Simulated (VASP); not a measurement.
# LuPd (R3m) in VASP: notebook, part 2 of 2

VASP 6.6.1. Earlier steps stand in the parts before.

## 3. Single point, PBEsol (shortest bond scaled by 0.7)

INCAR

```
SYSTEM = LuPd
PREC = Accurate
ENCUT = 520
EDIFF = 1E-7
ISMEAR = -1
SIGMA = 0.05
LREAL = .False.
LASPH = .True.
NELM = 100
ALGO = Normal
ISIF = 2
LWAVE = .False.
LCHARG = .True.
GGA = PS
LELF = .True.
LVHAR = .True.
NBANDS = 24
```

KPOINTS

```
regular mesh
0
Gamma
  9 9 9
  0 0 0
```

POSCAR

```
LuPd
1.0
    3.4096272200      0.0000000000      0.0000000000
    0.0000000000      3.4096272200      0.0000000000
    0.0000000000      0.0000000000      3.4096272200
Lu Pd
1 1
Direct
   -0.0750000000     -0.0750000000     -0.0750000000
    0.5750000000      0.5750000000      0.5750000000
```

Potentials or basis: VASP PAW PBE potentials, release 64 (Lu, Pd).

Launch:

```
cat potpaw_PBE.64/Lu/POTCAR potpaw_PBE.64/Pd/POTCAR > POTCAR
mpirun -np 1 vasp_std > vasp.out
```

OUTCAR:

```text
SYSTEM = LuPd
   PREC = Accurate
   ENCUT = 520
   EDIFF = 1E-7
   ISMEAR = -1
   LREAL = .False.
   LASPH = .True.
   NELM = 100
   ISIF = 2
   GGA = PS

 ion  position               nearest neighbor table
   1  0.925  0.925  0.925-   2 2.07   2 2.79   2 2.79   2 2.79   2 3.35   2 3.35   2 3.35
   2  0.575  0.575  0.575-   1 2.07   1 2.79   1 2.79   1 2.79   1 3.35   1 3.35   1 3.35

  LATTYP: Found a simple cubic cell.
 ALAT       =     3.4096272200

  Lattice vectors:

 A1 = (   3.4096272200,   0.0000000000,   0.0000000000)
 A2 = (   0.0000000000,   3.4096272200,   0.0000000000)
 A3 = (   0.0000000000,   0.0000000000,   3.4096272200)

Analysis of symmetry for initial positions (statically):
=====================================================================
 Subroutine PRICEL returns:
 Original cell was already a primitive cell.

 Routine SETGRP: Setting up the symmetry group for a
 simple cubic supercell.

 Subroutine GETGRP returns: Found  6 space group operations
 (whereof  6 operations were pure point group operations)
 out of a pool of 48 trial point group operations.

The static configuration has the point symmetry C_3v.

Analysis of symmetry for dynamics (positions and initial velocities):
=====================================================================
 Subroutine PRICEL returns:
 Original cell was already a primitive cell.

 Routine SETGRP: Setting up the symmetry group for a
 simple cubic supercell.

 Subroutine GETGRP returns: Found  6 space group operations
 (whereof  6 operations were pure point group operations)
 out of a pool of 48 trial point group operations.

The dynamic configuration has the point symmetry C_3v.

 Subroutine INISYM returns: Found  6 space group operations
 (whereof  6 operations are pure point group operations),
 and found     1 'primitive' translations

----------------------------------------------------------------------------------------

                                     Primitive cell

  volume of cell :      39.6388

  direct lattice vectors                    reciprocal lattice vectors
     3.409627220  0.000000000  0.000000000     0.293287194  0.000000000  0.000000000
     0.000000000  3.409627220  0.000000000     0.000000000  0.293287194  0.000000000
     0.000000000  0.000000000  3.409627220     0.000000000  0.000000000  0.293287194

  length of vectors
     3.409627220  3.409627220  3.409627220     0.293287194  0.293287194  0.293287194

  position of ions in fractional coordinates (direct lattice)
     0.925000000  0.925000000  0.925000000
     0.575000000  0.575000000  0.575000000

  ion indices of the primitive-cell ions
   primitive index   ion index
                 1           1
                 2           2

----------------------------------------------------------------------------------------

 KPOINTS: regular mesh

Automatic generation of k-mesh.
 Grid dimensions read from file:
 generate k-points for:    9    9    9

 Generating k-lattice:

  Cartesian coordinates                     Fractional coordinates (reciprocal lattice)
     0.032587466  0.000000000  0.000000000     0.111111111  0.000000000  0.000000000
     0.000000000  0.032587466  0.000000000     0.000000000  0.111111111  0.000000000
     0.000000000  0.000000000  0.032587466     0.000000000  0.000000000  0.111111111

  Length of vectors
     0.032587466  0.032587466  0.032587466

  Shift w.r.t. Gamma in fractional coordinates (k-lattice)
     0.000000000  0.000000000  0.000000000

 Subroutine IBZKPT returns following result:
 ===========================================

 Found     85 irreducible k-points:

 Following reciprocal coordinates:
            Coordinates               Weight
  0.000000  0.000000  0.000000      1.000000
  0.111111  0.000000  0.000000      6.000000
  0.222222  0.000000  0.000000      6.000000
  0.333333  0.000000  0.000000      6.000000
  0.444444  0.000000  0.000000      6.000000
  0.111111  0.111111  0.000000      6.000000
[... 16 lines left out ...]
 -0.333333  0.444444  0.000000     12.000000
  0.444444  0.444444  0.000000      6.000000
 [... further k-points ...]
   k-points           NKPTS =     85   k-points in BZ     NKDIM =     85   number of bands    NBANDS=     24
   number of dos      NEDOS =    301   number of ions     NIONS =      2
   total plane-waves  NPLWV =  21952
   dimension x,y,z NGX =    28 NGY =   28 NGZ =   28
   dimension x,y,z NGXF=    56 NGYF=   56 NGZF=   56
   ions per type =               1   1
   NGX,Y,Z   is equivalent  to a cutoff of  13.65, 13.65, 13.65 a.u.
   NGXF,Y,Z  is equivalent  to a cutoff of  27.30, 27.30, 27.30 a.u.
 SYSTEM =  LuPd
   PREC   = accura    normal or accurate (medium, high low for compatibility)
   ISTART =      0    job   : 0-new  1-cont  2-samecut
   ICHARG =      2    charge: 1-file 2-atom 10-const
   ISPIN  =      1    spin polarized calculation?
   LNONCOLLINEAR =      F non collinear calculations
   LSORBIT =      F    spin-orbit coupling
   LASPH  =      T    aspherical Exc in radial PAW
   ENCUT  =  520.0 eV  38.22 Ry    6.18 a.u.   6.34  6.34  6.34*2*pi/ulx,y,z
   NELM   =    100;   NELMIN=  2; NELMDL= -5     # of ELM steps
   EDIFF  = 0.1E-06   stopping-criterion for ELM
   LREAL  =      F    real-space projection
   EDIFFG = 0.1E-05   stopping-criterion for IOM
   NSW    =      0    number of steps for IOM
   IBRION =     -1    ionic relax: 0-MD 1-quasi-New 2-CG
   NFREE  =      0    steps in history (QN), initial steepest desc. (CG)
   ISIF   =      2    stress and relaxation
   ISYM   =      2    0-nonsym 1-usesym 2-fastsym
   POTIM  = 0.5000    time-step for ionic-motion
   TEBEG  =    0.0;   TEEND  =   0.0 temperature during run
   PSTRESS=    0.0 pullay stress
   NELECT =      35.0000    total number of electrons
   NUPDOWN=      -1.0000    fix difference up-down
   EMIN   =  10.00;   EMAX   =-10.00  energy-range for DOS
   EFERMI =   0.00;   METHOD = LEGACY
   ISMEAR =    -1;   SIGMA  =   0.05  broadening in eV -4-tet -1-fermi 0-gaus
   EFERMI_NEDOS =   21; number of points for ismear=-14 and -15
   IALGO  =     38    algorithm
   IMIX   =      4    mixing-type and parameters
     AMIX     =   0.40;   BMIX     =  1.00
     AMIX_MAG =   1.60;   BMIX_MAG =  1.00
  volume/ion in A,a.u.               =      19.82       133.75
  Fermi-wavevector in a.u.,A,eV,Ry     =   1.570570  2.967947 33.561354  2.466690
  Thomas-Fermi vector in A             =   2.672284
   LORBIT       =      0    0 simple, 1 ext, 2 COOP (PROOUT), +10 PAW based schemes
   GGA     = PS    functional components
   LHFCALC =     F    Hartree Fock is set to
   AEXX    =    0.0000 exact exchange contribution
   IVDW    =     0    specifies the selected vdW correction
   LEPSILON=     F    determine dielectric tensor
   LRPA    =     F    only Hartree local field effects (RPA)
 non-spin polarized calculation
  energy-cutoff  :      520.00
  volume of cell :       39.64
 maximum number of plane-waves:      1085
 NGX is ok and might be reduce to    28
   NGX = 13   NGY = 13   NGZ = 13

 number of electron      35.0000005 magnetization

 Free energy of the ion-electron system (eV)
  ---------------------------------------------------
  ext. energy  EPLUGINS =         0.00000000
  ---------------------------------------------------
  free energy    TOTEN  =       -10.08778480 eV

  energy without entropy =      -10.07870279  energy(sigma->0) =      -10.08324380

 E-fermi :   5.6735     XC(G=0): -12.0768

 val. band max:        5.6307004117   @ k =  -0.3333   0.4444   0.4444
 cond. band min:       5.7280334879   @ k =  -0.4444   0.4444   0.0000
 fundamental gap:      0.0973330762
 Fermi energy:         5.6735084964

 k-point     1 :       0.0000    0.0000    0.0000
  band No.  band energies     occupation
      1     -50.3275      2.00000
      2     -21.3319      2.00000
      3     -20.9034      2.00000
      4     -20.9034      2.00000
      5      -1.3124      2.00000
      6      -0.0861      2.00000
[... 16 lines left out ...]
     23      14.8732      0.00000
     24      15.2474      0.00000
[... 598 lines left out ...]
      2     -21.5214      2.00000
      3     -21.1651      2.00000
      4     -20.9243      2.00000
      5      -0.0728      2.00000
      6       0.3273      2.00000
[... 16 lines left out ...]
     23      12.7637      0.00000
     24      13.8004      0.00000

 [... further k-points ...]

------------------------ aborting loop because EDIFF is reached ----------------------------------------

  FORCE on cell =-STRESS in cart. coord.  units (eV):
  Direction    XX          YY          ZZ          XY          YZ          ZX
  --------------------------------------------------------------------------------------
  -------------------------------------------------------------------------------------
  Total        7.7978860      7.7978860      7.7978860      5.6242040      5.6242040      5.6242040
  in kB      315.1858891    315.1858891    315.1858891    227.3269624    227.3269624    227.3269624
  external PRESSURE =     315.1858891 kB  Pullay stress =       0.0000000 kB

 VOLUME and BASIS-vectors are now :
 -----------------------------------------------------------------------------
  energy-cutoff  :      520.00
  volume of cell :       39.64
      direct lattice vectors                 reciprocal lattice vectors
     3.409627220  0.000000000  0.000000000     0.293287194  0.000000000  0.000000000
     0.000000000  3.409627220  0.000000000     0.000000000  0.293287194  0.000000000
     0.000000000  0.000000000  3.409627220     0.000000000  0.000000000  0.293287194

 POSITION                                       TOTAL-FORCE (eV/Angst)
 -----------------------------------------------------------------------------------
      3.15391      3.15391      3.15391         5.983702      5.983702      5.983702
      1.96054      1.96054      1.96054        -5.983702     -5.983702     -5.983702
 -----------------------------------------------------------------------------------
    total drift:                                0.000156      0.000156      0.000148

  FREE ENERGIE OF THE ION-ELECTRON SYSTEM (eV)
  ---------------------------------------------------
  free  energy   TOTEN  =       -10.0877847992 eV

  energy  without entropy=      -10.0787027911  energy(sigma->0) =      -10.08324380
```

OSZICAR:

```text
N       E                     dE             d eps       ncg     rms          rms(c)
DAV:   1     0.170209530490E+03    0.17021E+03   -0.13742E+04  5328   0.446E+03
DAV:   2     0.397722267807E+01   -0.16623E+03   -0.15794E+03  4720   0.503E+02
DAV:   3    -0.989856749954E+01   -0.13876E+02   -0.13669E+02  5792   0.943E+01
DAV:   4    -0.105725243443E+02   -0.67396E+00   -0.67117E+00  5744   0.171E+01
DAV:   5    -0.105865955050E+02   -0.14071E-01   -0.14068E-01  5248   0.245E+00    0.131E+01
DAV:   6    -0.101869001557E+02    0.39970E+00   -0.12719E+00  6312   0.196E+01    0.655E+00
DAV:   7    -0.101062107519E+02    0.80689E-01   -0.31651E-01  6976   0.377E+01    0.366E+00
DAV:   8    -0.100895915462E+02    0.16619E-01   -0.12223E-01  6416   0.787E+00    0.701E-01
DAV:   9    -0.100876568493E+02    0.19347E-02   -0.15279E-02  6688   0.337E+00    0.255E-01
DAV:  10    -0.100877889925E+02   -0.13214E-03   -0.33009E-03  6112   0.734E-01    0.829E-02
DAV:  11    -0.100877854236E+02    0.35690E-05   -0.22166E-04  5256   0.156E-01    0.304E-02
DAV:  12    -0.100877859675E+02   -0.54394E-06   -0.44808E-05  5760   0.101E-01    0.731E-03
DAV:  13    -0.100877846198E+02    0.13477E-05   -0.56528E-06  7120   0.806E-02    0.439E-03
DAV:  14    -0.100877848628E+02   -0.24296E-06   -0.12206E-06  6128   0.140E-02    0.100E-03
DAV:  15    -0.100877847992E+02    0.63543E-07   -0.52107E-08  2776   0.966E-03
   1 F= -.10087785E+02 E0= -.10083244E+02  d E =-.908201E-02
```

Run time: 3.1 min. Hardware: 1 thread of Intel Xeon 8259CL, shared host; peak memory 0.23 GiB.

What came out:

| Quantity | Value |
| --- | --- |
| Free energy | -10.0878 eV |
| Pressure | 31.5 GPa |
| Largest force | 10.364 eV/Å |
| Band gap on the k mesh | zero (an odd number of electrons rules out a gap without spin polarisation) |

Forces in eV/Å, atoms in the order of the input:
```
Lu   5.984  5.984  5.984
Pd  -5.984 -5.984 -5.984
```

Stress tensor (GPa, compression positive):
```
31.52 22.73 22.73
22.73 31.52 22.73
22.73 22.73 31.52
```

Caveat: the cell differs from its parent crystal (shortest bond scaled by 0.7); the cell stands under pressure; the PAW data sets were made with another functional, which shifts forces and pressure a little; spin-orbit coupling is left out, which moves the levels of the heavy elements.

## 4. Single point, PBEsol (shortest bond scaled by 0.64)

INCAR

```
SYSTEM = LuPd
  PREC = Accurate
  ENCUT = 520
  EDIFF = 1E-6
  ISMEAR = -1
  SIGMA = 0.05
  LREAL = .False.
  LASPH = .True.
  NELM = 80
  ALGO = Normal
  ISIF = 2
  LWAVE = .False.
  LCHARG = .False.
  GGA = PS
  NBANDS = 24
```

KPOINTS is that of step 3.

POSCAR

```
LuPd
1.0
    3.4096272200      0.0000000000      0.0000000000
    0.0000000000      3.4096272200      0.0000000000
    0.0000000000      0.0000000000      3.4096272200
Lu Pd
1 1
Direct
   -0.0900000000     -0.0900000000     -0.0900000000
    0.5900000000      0.5900000000      0.5900000000
```

Launch:

```
cat potpaw_PBE.64/Lu/POTCAR potpaw_PBE.64/Pd/POTCAR > POTCAR
mpirun -np 1 vasp_std > vasp.out
```

Wall time 2.7 min (1 thread of Intel Xeon 8259CL, shared host); peak memory 0.23 GiB.

Results (log left out):

- Free energy: -7.4741 eV
- Pressure: 56.2 GPa
- Largest force: 20.140 eV/Å
- Band gap on the k mesh: zero (an odd number of electrons rules out a gap without spin polarisation)

Forces in eV/Å, atoms in the order of the input:
```
Lu   11.628  11.628  11.628
Pd  -11.628 -11.628 -11.628
```

Stress tensor (GPa, compression positive):
```
56.20 44.36 44.36
44.36 56.20 44.36
44.36 44.36 56.20
```

Levels at points of the mesh, in eV from the Fermi level:
| k point | band 15 | band 16 | band 17 | band 18 | band 19 | band 20 |
| --- | --- | --- | --- | --- | --- | --- |
| (0.00, 0.00, 0.00) | -3.92 | -3.92 | -3.71 | 0.70 | 0.70 | 5.54 |

Caveat: the cell differs from its parent crystal (shortest bond scaled by 0.64); atoms lie so close that the PAW spheres overlap strongly, which falsifies energies and pressures; the cell stands under pressure; the PAW data sets were made with another functional, which shifts forces and pressure a little; spin-orbit coupling is left out, which moves the levels of the heavy elements.

## 5. Single point, PBEsol (shortest bond scaled by 0.58)

INCAR

```
SYSTEM = LuPd
  ALGO = Normal
  EDIFF = 1E-6
  ENCUT = 520
  GGA = PS
  ISIF = 2
  ISMEAR = -1
  LASPH = .TRUE.
  LCHARG = .FALSE.
  LREAL = .FALSE.
  LWAVE = .FALSE.
  NBANDS = 24
  NELM = 80
  PREC = Accurate
  SIGMA = 0.05
```

KPOINTS

```
k-points
0
G
  9 9 9
  0 0 0
```

POSCAR

```
LuPd
1.0
    3.4096272200      0.0000000000      0.0000000000
    0.0000000000      3.4096272200      0.0000000000
    0.0000000000      0.0000000000      3.4096272200
Lu Pd
1 1
Direct
   -0.1050000000     -0.1050000000     -0.1050000000
    0.6050000000      0.6050000000      0.6050000000
```

Launch:

```
cat potpaw_PBE.64/Lu/POTCAR potpaw_PBE.64/Pd/POTCAR > POTCAR
mpirun -np 1 vasp_std > vasp.out
```

Wall time 2.7 min (1 thread of Intel Xeon 8259CL, shared host); peak memory 0.23 GiB.

The run converged. Its results:

| Property | Result |
| --- | --- |
| Free energy | -2.5297 eV |
| Pressure | 93.1 GPa |
| Largest force | 36.995 eV/Å |
| Band gap on the k mesh | zero (an odd number of electrons rules out a gap without spin polarisation) |

Forces in eV/Å, atoms in the order of the input:
```
Lu   21.359  21.359  21.359
Pd  -21.359 -21.359 -21.359
```

Stress tensor (GPa, compression positive):
```
93.10 78.12 78.12
78.12 93.10 78.12
78.12 78.12 93.10
```

Levels at points of the mesh, in eV from the Fermi level:
| k point | band 14 | band 15 | band 16 | band 17 | band 18 | band 19 | band 20 | band 21 |
| --- | --- | --- | --- | --- | --- | --- | --- | --- |
| (0.00, 0.00, 0.00) | -4.62 | -4.42 | -4.42 | -3.62 | 0.58 | 0.58 | 5.72 | 5.72 |

Caveat: the cell differs from its parent crystal (shortest bond scaled by 0.58); atoms lie so close that the PAW spheres overlap strongly, which falsifies energies and pressures; the cell stands under pressure; the PAW data sets were made with another functional, which shifts forces and pressure a little; spin-orbit coupling is left out, which moves the levels of the heavy elements.

## 6. The runs side by side

```csv
cell,gap on the mesh (eV),pressure (GPa),largest force (eV/Å)
"as given, shortest bond scaled by 0.94",none,-0.8,0.58
"as given, shortest bond scaled by 0.7",none,31.5,10.36
"as given, shortest bond scaled by 0.64",none,56.2,20.14
"as given, shortest bond scaled by 0.58",none,93.1,36.99
```

Alike in all rows: task single point; level PBEsol; potentials or basis VASP PAW PBE potentials, release 64 (Lu, Pd); no spin polarisation; k mesh 9 × 9 × 9; cutoff (eV) 520; smearing fermi-dirac 0.05 eV.

Caveats: the PAW data sets were made with another functional, which shifts forces and pressure a little; spin-orbit coupling is left out, which moves the levels of the heavy elements; the cell stands under pressure (at least some runs); atoms lie so close that the PAW spheres overlap strongly, which falsifies energies and pressures (at least some runs).

Total energies depend on the potentials used, so only differences within one code and one set of settings carry meaning.

The gap in the log of VASP goes by the Fermi energy; the results here count the filled bands.